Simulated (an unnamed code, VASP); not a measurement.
# Cs4PbBr6: VASP beside the unnamed code, part 2 of 2

Aim: how closely do two programs agree when they are given the same cell, functional and k mesh? The cell is taken from a series of runs on this material, whose earlier steps may have relaxed, scaled, displaced or heated it; both programs get it as it stands.

VASP 6.6.1 and the unnamed code.

So far: Starting point; the unnamed code: single point, PBEsol.

### 3. VASP: single point, PBEsol

Level of this step: PBEsol; plane waves and PAW (Cs_sv, Pb_d, Br) (VASP).

The same cell, functional, mesh and smearing now go to VASP, with its own data sets.

Lines of VASP's logs that name or quote its potential files are left out.

Input file INCAR:

```
SYSTEM = Cs4PbBr6
PREC = Accurate
ENCUT = 400
EDIFF = 1E-06
NELM = 120
ISMEAR = -1
SIGMA = 0.02
LREAL = .FALSE.
ALGO = Normal
GGA = PS
NBANDS = 114
LORBIT = 11
LWAVE = .FALSE.
LCHARG = .FALSE.
ISIF = 2
LASPH = .TRUE.
GGA_COMPAT = .FALSE.
EFERMI = MIDGAP
KPAR = 4
```

Input file POSCAR:

```
Cs4PbBr6
1.0
    6.8611000000      3.9612579319      5.7663333333
   -6.8611000000      3.9612579319      5.7663333333
    0.0000000000     -7.9225158639      5.7663333333
Cs Pb Br
8 2 12
Direct
    0.6250501667      0.8749498333      0.2500000000
    0.2500000000      0.6250501667      0.8749498333
    0.8749498333      0.2500000000      0.6250501667
    0.3749498333      0.1250501667      0.7500000000
    0.7500000000      0.3749498333      0.1250501667
    0.1250501667      0.7500000000      0.3749498333
    0.2500000000      0.2500000000      0.2500000000
    0.7500000000      0.7500000000      0.7500000000
    0.0000000000      0.0000000000      0.0000000000
    0.5000000000      0.5000000000      0.5000000000
    0.9275200000      0.7059600000      0.0621100000
    0.0621100000      0.9275200000      0.7059600000
    0.7059600000      0.0621100000      0.9275200000
    0.4378900000      0.7940400000      0.5724800000
    0.7940400000      0.5724800000      0.4378900000
    0.5724800000      0.4378900000      0.7940400000
    0.0724800000      0.2940400000      0.9378900000
    0.9378900000      0.0724800000      0.2940400000
    0.2940400000      0.9378900000      0.0724800000
    0.5621100000      0.2059600000      0.4275200000
    0.2059600000      0.4275200000      0.5621100000
    0.4275200000      0.5621100000      0.2059600000
```

Input file KPOINTS:

```
Automatic mesh
0
Gamma
4 4 4
0 0 0
```

PAW data sets: Cs_sv, Pb_d and Br (PBE family, release 64).

The run is started by

```
$ mpirun -np 4 vasp_std
```

Numbers of over 12 decimals in the logs are rounded to 6 here.

What it wrote:

```text
[banner, memory and clock lines left out]
running    4 mpi-ranks, on    1 nodes
 distrk:  each k-point on    1 cores,    4 groups
 distr:  one band on    1 cores,    1 groups

 POSCAR found type information on POSCAR CsPbBr
 POSCAR found :  3 types and      22 ions
|                                                                             |
|               ----> ADVICE to this user running VASP <----                  |
|                                                                             |
|     You have a (more or less) 'large supercell' and for larger cells it     |
|     might be more efficient to use real-space projection operators.         |
|     Therefore, try LREAL= Auto in the INCAR file.                           |
|     Mind: For very accurate calculation, you might also keep the            |
|     reciprocal projection scheme (i.e. LREAL=.FALSE.).                      |
|                                                                             |

|                                                                             |
|               ----> ADVICE to this user running VASP <----                  |
|                                                                             |
|     You enforced a specific xc type in the INCAR file but a different       |
|     [... a line on the potential file left out ...]
|     I HOPE YOU KNOW WHAT YOU ARE DOING!                                     |
|                                                                             |

 LDA part: xc-table for (Slater+PW92), standard interpolation
 POSCAR, INCAR and KPOINTS ok, starting setup
 FFT: planning ... GRIDC
 FFT: planning ... GRID_SOFT
 FFT: planning ... GRID
 WAVECAR not read
 entering main loop
       N       E                     dE             d eps       ncg     rms          rms(c)
DAV:   1     0.139784903208E+04    0.13978E+04   -0.64938E+04  2996   0.111E+03
DAV:   2     0.119756617748E+03   -0.12781E+04   -0.12376E+04  3764   0.260E+02
DAV:   3    -0.679737208005E+02   -0.18773E+03   -0.18686E+03  3880   0.126E+02
DAV:   4    -0.746109062558E+02   -0.66372E+01   -0.66210E+01  3616   0.309E+01
DAV:   5    -0.749086141912E+02   -0.29771E+00   -0.29760E+00  3920   0.566E+00    0.695E+00
DAV:   6    -0.725624326702E+02    0.23462E+01   -0.41337E+00  3936   0.804E+00    0.409E+00
DAV:   7    -0.723789329407E+02    0.18350E+00   -0.20248E+00  3992   0.323E+00    0.194E+00
DAV:   8    -0.724353520937E+02   -0.56419E-01   -0.18006E-01  3872   0.157E+00    0.566E-01
DAV:   9    -0.724615780081E+02   -0.26226E-01   -0.53784E-02  3488   0.671E-01    0.247E-01
DAV:  10    -0.724683628161E+02   -0.67848E-02   -0.67553E-03  4016   0.232E-01    0.106E-01
DAV:  11    -0.724731673531E+02   -0.48045E-02   -0.42934E-03  3280   0.164E-01    0.342E-02
DAV:  12    -0.724734699149E+02   -0.30256E-03   -0.30060E-04  3832   0.463E-02    0.199E-02
DAV:  13    -0.724735916660E+02   -0.12175E-03   -0.10564E-04  3128   0.265E-02    0.834E-03
DAV:  14    -0.724735991840E+02   -0.75181E-05   -0.12279E-05  3592   0.955E-03    0.308E-03
DAV:  15    -0.724736007916E+02   -0.16075E-05   -0.19976E-06  2424   0.553E-03    0.141E-03
DAV:  16    -0.724736008880E+02   -0.96376E-07   -0.19275E-07  2336   0.187E-03
   1 F= -.72473601E+02 E0= -.72473601E+02  d E =0.000000E+00
```

Parts of OUTCAR (step 3):

```text
ion  position               nearest neighbor table
   1  0.625  0.875  0.250-
   2  0.250  0.625  0.875-
   3  0.875  0.250  0.625-
   4  0.375  0.125  0.750-
   5  0.750  0.375  0.125-
   6  0.125  0.750  0.375-
   7  0.250  0.250  0.250-
   8  0.750  0.750  0.750-
   9  0.000  0.000  0.000-  11 3.03  17 3.03  13 3.03  19 3.03  18 3.03  12 3.03
  10  0.500  0.500  0.500-  15 3.03  21 3.03  20 3.03  14 3.03  16 3.03  22 3.03
  11  0.928  0.706  0.062-   9 3.03
  12  0.062  0.928  0.706-   9 3.03
  13  0.706  0.062  0.928-   9 3.03
  14  0.438  0.794  0.572-  10 3.03
  15  0.794  0.572  0.438-  10 3.03
  16  0.572  0.438  0.794-  10 3.03
  17  0.072  0.294  0.938-   9 3.03
  18  0.938  0.072  0.294-   9 3.03
  19  0.294  0.938  0.072-   9 3.03
  20  0.562  0.206  0.428-  10 3.03
  21  0.206  0.428  0.562-  10 3.03
  22  0.428  0.562  0.206-  10 3.03

  LATTYP: Found a trigonal (rhomboedric) cell.
 ALAT       =     9.7988192005
 COS(alpha) =     0.0194494107

 Subroutine GETGRP returns: Found 12 space group operations
 (whereof  6 operations were pure point group operations)

The static configuration has the point symmetry S_6 .
 The point group associated with its full space group is D_3d.

 Found     13 irreducible k-points:

   k-points           NKPTS =     13   k-points in BZ     NKDIM =     13   number of bands    NBANDS=    114

   dimension x,y,z NGX =    64 NGY =   64 NGZ =   64
   dimension x,y,z NGXF=   128 NGYF=  128 NGZF=  128

   ENCUT  =  400.0 eV  29.40 Ry    5.42 a.u.  15.98 15.98 15.98*2*pi/ulx,y,z

   NELECT =     184.0000    total number of electrons

 k-points in reciprocal lattice and weights: Automatic mesh
   0.00000000  0.00000000  0.00000000       0.016
   0.25000000  0.00000000  0.00000000       0.094
   0.50000000  0.00000000  0.00000000       0.047
   0.25000000  0.25000000  0.00000000       0.094
   0.50000000  0.25000000  0.00000000       0.188
  -0.25000000  0.25000000  0.00000000       0.094
   0.50000000  0.50000000  0.00000000       0.047
   0.25000000  0.25000000  0.25000000       0.031
   0.50000000  0.25000000  0.25000000       0.094
  -0.25000000  0.25000000  0.25000000       0.094
   0.50000000  0.50000000  0.25000000       0.094
  -0.25000000  0.50000000  0.25000000       0.094
   0.50000000  0.50000000  0.50000000       0.016

 average (electrostatic) potential at core
       1 -49.7507       2 -49.7507       3 -49.7507       4 -49.7507       5 -49.7507
       6 -49.7507       7 -49.7713       8 -49.7713       9 -96.1455      10 -96.1455
      11 -64.1678      12 -64.1678      13 -64.1678      14 -64.1678      15 -64.1678
      16 -64.1678      17 -64.1678      18 -64.1678      19 -64.1678      20 -64.1678
      21 -64.1678      22 -64.1678

 E-fermi :   1.5352

 k-point     1 :       0.0000    0.0000    0.0000
  band No.  band energies     occupation
    ...
     88      -0.9939      2.00000
     89      -0.9900      2.00000
     90      -0.9900      2.00000
     91      -0.7113      2.00000
     92      -0.3650      2.00000
     93       3.4355      0.00000
     94       3.7702      0.00000
     95       3.8120      0.00000
     96       3.8120      0.00000
     97       4.0367      0.00000
    ...

 k-point     2 :       0.2500    0.0000    0.0000
  band No.  band energies     occupation
    ...
     88      -1.0246      2.00000
     89      -0.9981      2.00000
     90      -0.9950      2.00000
     91      -0.5925      2.00000
     92      -0.3924      2.00000
     93       3.5120      0.00000
     94       3.6407      0.00000
     95       3.7791      0.00000
     96       3.9077      0.00000
     97       3.9635      0.00000
    ...

 k-point     3 :       0.5000    0.0000    0.0000
  band No.  band energies     occupation
    ...
     88      -1.0630      2.00000
     89      -1.0142      2.00000
     90      -1.0142      2.00000
     91      -0.4621      2.00000
     92      -0.4621      2.00000
     93       3.6330      0.00000
     94       3.6330      0.00000
     95       3.8163      0.00000
     96       3.8163      0.00000
     97       3.8480      0.00000
    ...

  Total       -2.0680477     -2.0680477     -2.3416116     -0.0000000      0.0000000      0.0000000
  in kB       -3.5236541     -3.5236541     -3.9897674     -0.0000000      0.0000000      0.0000000
  external PRESSURE =      -3.6790252 kB  Pullay stress =       0.0000000 kB

  energy-cutoff  :      400.00
  volume of cell :      940.32
      direct lattice vectors                 reciprocal lattice vectors
     6.861100000  3.961257932  5.766333333     0.072874612  0.042074177  0.057806810
    -6.861100000  3.961257932  5.766333333    -0.072874612  0.042074177  0.057806810
     0.000000000 -7.922515864  5.766333333     0.000000000 -0.084148354  0.057806810

 POSITION                                       TOTAL-FORCE (eV/Angst)
 -----------------------------------------------------------------------------------
     -1.71459      3.96126     10.09108         0.018526      0.000000      0.000000
     -2.57326     -3.46550     10.09108        -0.009263      0.016044      0.000000
      4.28784     -0.49575     10.09108        -0.009263     -0.016044      0.000000
      1.71459     -3.96126      7.20792        -0.018526      0.000000      0.000000
      2.57326      3.46550      7.20792         0.009263     -0.016044      0.000000
     -4.28784      0.49575      7.20792         0.009263      0.016044      0.000000
      0.00000     -0.00000      4.32475         0.000000      0.000000      0.000000
      0.00000     -0.00000     12.97425         0.000000      0.000000      0.000000
      0.00000      0.00000      0.00000         0.000000      0.000000      0.000000
      0.00000     -0.00000      8.64950         0.000000      0.000000      0.000000
      1.52015      5.97857      9.77734        -0.021630      0.017380      0.015665
     -5.93766     -1.67280      9.77734        -0.004236     -0.027422      0.015665
      4.41752     -4.30577      9.77734         0.025867      0.010042      0.015665
     -2.44358      0.34451     10.40483         0.025867     -0.010042     -0.015665
      1.52015      1.94395     10.40483        -0.021630     -0.017380     -0.015665
      0.92344     -2.28846     10.40483        -0.004236      0.027422     -0.015665
     -1.52015     -5.97857      7.52166         0.021630     -0.017380     -0.015665
      5.93766      1.67280      7.52166         0.004236      0.027422     -0.015665
     -4.41752      4.30577      7.52166        -0.025867     -0.010042     -0.015665
      2.44358     -0.34451      6.89417        -0.025867      0.010042      0.015665
     -1.52015     -1.94395      6.89417         0.021630      0.017380      0.015665
     -0.92344      2.28846      6.89417         0.004236     -0.027422      0.015665
 -----------------------------------------------------------------------------------
    total drift:                                0.000000      0.000000      0.000000

  FREE ENERGIE OF THE ION-ELECTRON SYSTEM (eV)
  ---------------------------------------------------
  free  energy   TOTEN  =       -72.4736008880 eV

  energy  without entropy=      -72.4736008880  energy(sigma->0) =      -72.47360089

 total charge
# of ion       s       p       d       tot
------------------------------------------
    1        1.851   4.695   0.026   6.572
    2        1.851   4.695   0.026   6.572
    3        1.851   4.695   0.026   6.572
    4        1.851   4.695   0.026   6.572
    5        1.851   4.695   0.026   6.572
    6        1.851   4.695   0.026   6.572
    7        1.853   4.696   0.034   6.583
    8        1.853   4.696   0.034   6.583
    9        1.498   0.456   9.843  11.798
   10        1.498   0.456   9.843  11.798
   11        1.599   3.246   0.004   4.849
   12        1.599   3.246   0.004   4.849
   13        1.599   3.246   0.004   4.849
   14        1.599   3.246   0.004   4.849
   15        1.599   3.246   0.004   4.849
   16        1.599   3.246   0.004   4.849
   17        1.599   3.246   0.004   4.849
   18        1.599   3.246   0.004   4.849
   19        1.599   3.246   0.004   4.849
   20        1.599   3.246   0.004   4.849
   21        1.599   3.246   0.004   4.849
   22        1.599   3.246   0.004   4.849
--------------------------------------------------
tot         36.994  77.429  19.959 134.382

[... 3 further parts left out ...]
```

The run ends at a pressure of -0.37 GPa, with forces up to 0.032 eV/Å.

### 4. Side by side

Known differences besides the potentials themselves: the data sets hold 320 valence electrons in the unnamed code (on PAW files that the input asks for by source) and 184 in VASP; the cutoff is 680 eV in the unnamed code and 400 eV in VASP; the unnamed code makes its cores anew for this functional, VASP keeps those of its PBE data sets. Total energies have different zeros and are not compared.

The two programs side by side:

| quantity | unnamed code | VASP | difference |
| --- | --- | --- | --- |
| gap on the k mesh (eV) | 3.807 | 3.800 | +0.006 |

A gap on the mesh is an upper bound, since the band edges may lie between its points; neither run holds spin-orbit coupling, which can move the band edges of a compound of Pb.

### 5. Results

- difference in gap on the k mesh (single point, PBEsol): 0.0064 eV

**Reading.** The difference in gap on the k mesh is 0.0064 eV (single point, PBEsol), within the 0.08 eV picked in this series as the mark of a large difference. The data sets hold unlike numbers of valence electrons (320 in the unnamed code and 184 in VASP), so part of the differences may come from the potentials. How closely two codes agree says nothing of how well the functional describes the real material.

[Lines on the potential files, build, host, timing and source positions are cut from VASP's logs without a mark.]

[Logs are printed without paths, hosts, clocks, repeated set-up lines and the standing remarks that a program may print on its own settings, such as how far it seeks lower states.]

[Hosts, paths, dates, database ids (printed as entryN), source tags and the programs' standing remarks are cut or masked in the printed files.]

[VASP runs that did not converge can be left out without a line of their own.]
